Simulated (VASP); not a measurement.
# VN: structure and properties in VASP, part 4 of 8

Aim: relax VN, then compute properties on the relaxed cell. Left out of this account: 1 further run (relaxation: a spoilt try). The start is a computed cell from the Materials Project.

VASP 6.6.1, plane waves and PAW; the level of theory is named at each step.

So far. Step 4 (Magnetic order: antiferromagnetic, q = (1/2, 1/2, 1/2)): The energy lies +0.7 meV an atom from the first pattern, a difference of sampling, since both runs hold the same state. The moments fall under 0.1 μB, and the mesh shows no gap.

### 5. Magnetic order: antiferromagnetic, q = (1/2, 1/2, 0)

Level of this step: LDA, DFT+U (V d 3 eV), spin-polarised from an antiferromagnetic start; plane waves and PAW (V_sv, N) (VASP).

Next, a pattern with opposite moments, which needs a doubled cell; q is given in the reciprocal vectors of the primitive cell.

INCAR

```
SYSTEM = VN
PREC = Accurate
ENCUT = 520
EDIFF = 1E-06
NELM = 100
ISMEAR = 0
SIGMA = 0.05
LREAL = .FALSE.
ALGO = Normal
GGA = CA
NBANDS = 26
ISPIN = 2
MAGMOM = 2 -2 0 0
LDAU = .TRUE.
LDAUTYPE = 2
LDAUL = 2 -1
LDAUU = 3 0
LDAUJ = 0 0
LDAUPRINT = 1
LASPH = .TRUE.
LMAXMIX = 4
LORBIT = 11
LWAVE = .FALSE.
LCHARG = .FALSE.
KPAR = 4
ISIF = 2
```

POSCAR

```
VN
1.0
    5.4677923318      0.0000000000      0.0000000000
    1.3669480829      2.3676235310      0.0000000000
    0.0000000000      0.0000000000      2.6413502300
V N
2 2
Direct
    0.1666666700      0.3333333300      0.0000000000
    0.6666666700      0.3333333300      0.0000000000
    0.8333333300      0.6666666700      0.5000000000
    0.3333333300      0.6666666700      0.5000000000
```

KPOINTS

```
Automatic mesh
0
Gamma
9 9 8
0 0 0
```

The projector-augmented-wave data sets are V_sv and N (LDA family, release 64).

Started as:

```console
mpirun -np 4 vasp_std
```

Output:

```text
[... set-up lines as in an earlier step ...]
 entering main loop
       N       E                     dE             d eps       ncg     rms          rms(c)
DAV:   1     0.463930677056E+03    0.46393E+03   -0.20920E+04 13000   0.159E+03
DAV:   2    -0.142285899346E+02   -0.47816E+03   -0.46082E+03 13228   0.513E+02
DAV:   3    -0.466322281430E+02   -0.32404E+02   -0.31689E+02 14354   0.138E+02
DAV:   4    -0.473411148212E+02   -0.70889E+00   -0.70708E+00 14592   0.193E+01
DAV:   5    -0.473483897579E+02   -0.72749E-02   -0.72715E-02 14748   0.205E+00    0.452E+01
DAV:   6    -0.389271010286E+02    0.84213E+01   -0.56326E+01 16014   0.741E+01    0.132E+01
DAV:   7    -0.376655788822E+02    0.12615E+01   -0.14495E+01 14714   0.396E+01    0.143E+01
DAV:   8    -0.373193176868E+02    0.34626E+00   -0.17201E+00 13352   0.122E+01    0.265E+00
DAV:   9    -0.373372927156E+02   -0.17975E-01   -0.10782E-01 14536   0.294E+00    0.115E+00
DAV:  10    -0.373322907942E+02    0.50019E-02   -0.24741E-02 13110   0.166E+00    0.467E-01
DAV:  11    -0.373320056324E+02    0.28516E-03   -0.47728E-03 14344   0.621E-01    0.250E-01
DAV:  12    -0.373321831480E+02   -0.17752E-03   -0.35640E-03 15282   0.351E-01    0.124E-01
DAV:  13    -0.373322250047E+02   -0.41857E-04   -0.73948E-04 13664   0.162E-01    0.597E-02
DAV:  14    -0.373322513921E+02   -0.26387E-04   -0.21710E-04 14082   0.842E-02    0.263E-02
DAV:  15    -0.373322650704E+02   -0.13678E-04   -0.12695E-04 13950   0.528E-02    0.208E-02
DAV:  16    -0.373322701147E+02   -0.50443E-05   -0.85846E-05 13158   0.464E-02    0.128E-02
DAV:  17    -0.373322709709E+02   -0.85625E-06   -0.22346E-05 13388   0.235E-02    0.552E-03
DAV:  18    -0.373322710653E+02   -0.94398E-07   -0.15859E-06  6548   0.706E-03
   1 F= -.37332271E+02 E0= -.37332090E+02  d E =-.361436E-03  mag=    -0.0000
```

Elapsed: 51 s, on 4 MPI ranks of AMD EPYC 7R43, shared host; peak memory 0.91 GiB; 3.3 min of CPU time.

Parts of OUTCAR (step 5):

```text
   ENCUT  =  520.0 eV  38.22 Ry    6.18 a.u.  10.17  5.08  4.91*2*pi/ulx,y,z

   NELECT =      36.0000    total number of electrons

atom =   1  type =  1  l = 2

 onsite density matrix

spin component  1

  0.3396 -0.0000 -0.0001  0.0000  0.0003
 -0.0000  0.2584  0.0000 -0.0001 -0.0000
 -0.0001  0.0000  0.3875 -0.0000  0.0000
  0.0000 -0.0001 -0.0000  0.2585 -0.0000
  0.0003 -0.0000  0.0000 -0.0000  0.3399

spin component  2

  0.3394 -0.0000 -0.0001  0.0000  0.0003
 -0.0000  0.2584  0.0000 -0.0001 -0.0000
 -0.0001  0.0000  0.3874 -0.0000  0.0001
  0.0000 -0.0001 -0.0000  0.2585 -0.0000
  0.0003 -0.0000  0.0001 -0.0000  0.3397

 occupancies and eigenvectors

  o =  0.2584  v =  0.0000  0.0000  0.0000  0.0000  0.0000 -0.0000  0.8660 -0.0000  0.5000 -0.0000      0.0000  0.0000  0.0000  0.0000  0.0000  0.0000  0.0000  0.0000  0.0000  0.0000
  o =  0.2584  v = -0.0000  0.8660  0.0000  0.5000 -0.0000  0.0000  0.0000  0.0000  0.0000  0.0000      0.0000  0.0000  0.0000  0.0000  0.0000  0.0000  0.0000  0.0000  0.0000  0.0000
  o =  0.2585  v =  0.0000  0.0000  0.0000  0.0000  0.0000  0.0000  0.5000  0.0000 -0.8660  0.0000      0.0000  0.0000  0.0000  0.0000  0.0000  0.0000  0.0000  0.0000  0.0000  0.0000
  o =  0.2585  v =  0.0000  0.5000  0.0000 -0.8660 -0.0000  0.0000  0.0000  0.0000  0.0000  0.0000      0.0000  0.0000  0.0000  0.0000  0.0000  0.0000  0.0000  0.0000  0.0000  0.0000
  o =  0.3392  v =  0.0000  0.0000  0.0000  0.0000  0.0000 -0.8660  0.0000 -0.0027 -0.0000  0.5000      0.0000  0.0000  0.0000  0.0000  0.0000  0.0000  0.0000  0.0000  0.0000  0.0000
  o =  0.3394  v = -0.8660  0.0000 -0.0018 -0.0000  0.5000  0.0000  0.0000  0.0000  0.0000  0.0000      0.0000  0.0000  0.0000  0.0000  0.0000  0.0000  0.0000  0.0000  0.0000  0.0000
  o =  0.3399  v =  0.0000  0.0000  0.0000  0.0000  0.0000  0.5000  0.0000 -0.0000  0.0000  0.8660      0.0000  0.0000  0.0000  0.0000  0.0000  0.0000  0.0000  0.0000  0.0000  0.0000
  o =  0.3400  v =  0.5000  0.0000 -0.0000  0.0000  0.8660  0.0000  0.0000  0.0000  0.0000  0.0000      0.0000  0.0000  0.0000  0.0000  0.0000  0.0000  0.0000  0.0000  0.0000  0.0000
  o =  0.3874  v =  0.0000  0.0000  0.0000  0.0000  0.0000  0.0023  0.0000 -1.0000 -0.0000 -0.0014      0.0000  0.0000  0.0000  0.0000  0.0000  0.0000  0.0000  0.0000  0.0000  0.0000
  o =  0.3875  v =  0.0015  0.0000 -1.0000  0.0000 -0.0009  0.0000  0.0000  0.0000  0.0000  0.0000      0.0000  0.0000  0.0000  0.0000  0.0000  0.0000  0.0000  0.0000  0.0000  0.0000

atom =   2  type =  1  l = 2

 onsite density matrix

spin component  1

spin component  2

 occupancies and eigenvectors

  o =  0.2584  v = -0.0000  0.8660 -0.0000  0.5000  0.0000  0.0000  0.0000  0.0000  0.0000  0.0000      0.0000  0.0000  0.0000  0.0000  0.0000  0.0000  0.0000  0.0000  0.0000  0.0000
  o =  0.2584  v =  0.0000  0.0000  0.0000  0.0000  0.0000 -0.0000  0.8660  0.0000  0.5000 -0.0000      0.0000  0.0000  0.0000  0.0000  0.0000  0.0000  0.0000  0.0000  0.0000  0.0000
  o =  0.2585  v =  0.0000  0.5000  0.0000 -0.8660  0.0000  0.0000  0.0000  0.0000  0.0000  0.0000      0.0000  0.0000  0.0000  0.0000  0.0000  0.0000  0.0000  0.0000  0.0000  0.0000
  o =  0.2585  v =  0.0000  0.0000  0.0000  0.0000  0.0000  0.0000  0.5000  0.0000 -0.8660 -0.0000      0.0000  0.0000  0.0000  0.0000  0.0000  0.0000  0.0000  0.0000  0.0000  0.0000
  o =  0.3392  v = -0.8660 -0.0000 -0.0027 -0.0000  0.5000  0.0000  0.0000  0.0000  0.0000  0.0000      0.0000  0.0000  0.0000  0.0000  0.0000  0.0000  0.0000  0.0000  0.0000  0.0000
  o =  0.3394  v =  0.0000  0.0000  0.0000  0.0000  0.0000 -0.8660  0.0000 -0.0018 -0.0000  0.5000      0.0000  0.0000  0.0000  0.0000  0.0000  0.0000  0.0000  0.0000  0.0000  0.0000
  o =  0.3399  v =  0.5000 -0.0000 -0.0000  0.0000  0.8660  0.0000  0.0000  0.0000  0.0000  0.0000      0.0000  0.0000  0.0000  0.0000  0.0000  0.0000  0.0000  0.0000  0.0000  0.0000
  o =  0.3400  v =  0.0000  0.0000  0.0000  0.0000  0.0000  0.5000 -0.0000 -0.0000  0.0000  0.8660      0.0000  0.0000  0.0000  0.0000  0.0000  0.0000  0.0000  0.0000  0.0000  0.0000
  o =  0.3874  v =  0.0023 -0.0000 -1.0000 -0.0000 -0.0014  0.0000  0.0000  0.0000  0.0000  0.0000      0.0000  0.0000  0.0000  0.0000  0.0000  0.0000  0.0000  0.0000  0.0000  0.0000
  o =  0.3875  v =  0.0000  0.0000  0.0000  0.0000  0.0000  0.0015  0.0000 -1.0000 -0.0000 -0.0009      0.0000  0.0000  0.0000  0.0000  0.0000  0.0000  0.0000  0.0000  0.0000  0.0000

 E-fermi :  11.2340

 spin component 1
 k-point     1 :       0.0000    0.0000    0.0000
  band No.  band energies     occupation
    ...
     14       7.7202      1.00000
     15       8.2882      1.00000
     16       8.7623      1.00000
     17       8.9815      1.00000
     18       9.5746      1.00000
     19      12.8536      0.00000
     20      13.2723      0.00000
     21      13.2727      0.00000
     22      13.8086      0.00000
     23      13.8629      0.00000
    ...

 k-point     2 :       0.1111   -0.0000    0.0000
  band No.  band energies     occupation
    ...
     14       7.7578      1.00000
     15       8.3722      1.00000
     16       8.8018      1.00000
     17       8.9452      1.00000
     18       9.4672      1.00000
     19      12.8657      0.00000
     20      13.2596      0.00000
     21      13.3999      0.00000
     22      13.7957      0.00000
     23      13.8210      0.00000
    ...

  Total       -1.3103143     -1.2942974     -1.6131499      0.0138711     -0.0000000      0.0000000
  in kB      -61.3953426    -60.6448626    -75.5848346      0.6499348     -0.0000000      0.0000000
  external PRESSURE =     -65.8750133 kB  Pullay stress =       0.0000000 kB

 POSITION                                       TOTAL-FORCE (eV/Angst)
 -----------------------------------------------------------------------------------
      1.36695      0.78921      0.00000        -0.000960      0.000554      0.000000
      4.10084      0.78921      0.00000        -0.000960      0.000554      0.000000
      5.46779      1.57842      1.32068         0.000960     -0.000554     -0.000000
      2.73390      1.57842      1.32068         0.000960     -0.000554     -0.000000
 -----------------------------------------------------------------------------------
    total drift:                               -0.000366      0.000238     -0.000000

  FREE ENERGIE OF THE ION-ELECTRON SYSTEM (eV)
  ---------------------------------------------------
  free  energy   TOTEN  =       -37.3322710653 eV

  energy  without entropy=      -37.3319096298  energy(sigma->0) =      -37.33209035

 magnetization (x)
# of ion       s       p       d       tot
------------------------------------------
    1        0.000   0.000   0.000   0.000
    2       -0.000  -0.000  -0.000  -0.000
    3        0.000   0.000   0.000   0.000
    4       -0.000  -0.000   0.000  -0.000
--------------------------------------------------
tot          0.000   0.000   0.000   0.000

[... 2 parts as in an earlier step ...]

[... 14 further parts left out ...]
```

This step gave:

| Property | Result |
| --- | --- |
| pressure | -6.588 GPa |

The energy lies +0.4 meV an atom from the first pattern, a difference of sampling, since both runs hold the same state. The moments fall under 0.1 μB, and the mesh shows no gap.

### 6. The orders side by side

This step: collinear orders at LDA, DFT+U (V d 3 eV); plane waves and PAW (VASP 6.6.1).

This step runs nothing: it gathers the runs above.

Patterns, by row:

| start | atoms | energy less that of the first (meV/atom) | largest site moment (μB) | end state |
| --- | --- | --- | --- | --- |
| ferromagnetic | 2 | 0 | 0 | non-magnetic |
| antiferromagnetic, q = (0, 0, 1/2) | 4 | 0 | 0 | non-magnetic |
| antiferromagnetic, q = (1/2, 1/2, 1/2) | 4 | 0.7 | 0 | non-magnetic |
| antiferromagnetic, q = (1/2, 1/2, 0) | 4 | 0.4 | 0 | non-magnetic |

All patterns lost their moments. Runs that ended non-magnetic differ by up to 0.7 meV an atom among themselves, which is the error from the unlike meshes of the cells. The session goes on with moments started at or near zero.

(Continued in part 5 of 8.)

[Lines on the potential files, build, host, timing and source positions are cut from VASP's logs without a mark.]

[Logs are printed without paths, hosts, clocks, repeated set-up lines and the standing remarks that a program may print on its own settings, such as how far it seeks lower states.]

[Hosts, paths, dates, database ids (printed as entryN), source tags and the programs' standing remarks are cut or masked in the printed files.]

[A measured line is paired with the nearest computed mode of its activity, which favours agreement.]

[In band tables of VASP the shares of atoms and orbitals are scaled to a sum of 1 inside the atoms' spheres.]
